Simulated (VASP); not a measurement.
K3BrCl2, 18 atoms in the cell. Symmetry: P-3m1, No. 164, trigonal system. The conventional cell has a = 4.522 Å, b = 4.522 Å, c = 11.091 Å, α = 90.00°, β = 90.00°, γ = 120.00°. K (site symmetry -3m) has 6 Cl at 3.17 Å as nearest neighbours. Around K (site symmetry 3m) lie 3 Cl at 3.16 Å and 3 Br at 3.27 Å. Br (site symmetry -3m) is surrounded by 6 K at 3.27 Å. Cl (site symmetry 3m) has 6 K at 3.16 to 3.17 Å as nearest neighbours. The cell comes from a database or a generator and needn't be the stable form of this composition. The cell isn't the ideal one: the relaxed cell repeated 3 times, on the trajectory's mesh.

```yaml
Program: VASP 6.6.1
Task: single point
Functional: PBE
Potentials_or_basis: VASP PAW PBE potentials, release 64 (K_sv, Br, Cl)
Cutoff: 520 eV
k_mesh: 2 × 2 × 1, shifted
Occupations: gaussian, width 0.1 eV
Spin: no spin polarisation
Dipole_correction: no
Further_INCAR_settings: LREAL = Auto; ALGO = Normal; EDIFF = 1e-07; NBANDS = 87; ISYM = 0
```

Potentials or basis: VASP PAW PBE potentials, release 64 (K_sv, Br, Cl).

Launch:

```console
$ cat potpaw_PBE.64/K_sv/POTCAR potpaw_PBE.64/Br/POTCAR potpaw_PBE.64/Cl/POTCAR > POTCAR
$ mpirun -np 1 vasp_std > vasp.out
```

Hardware: 1 thread of AMD EPYC 7R13 Processor (Zen 3), on a shared host.

Problem. Estimate the wall time of this run.

Solution. Wall time 17 min on 1 thread of AMD EPYC 7R13 Processor (Zen 3) (shared host), peak memory 0.67 GiB. Counts: scf iterations 16, k points 6.
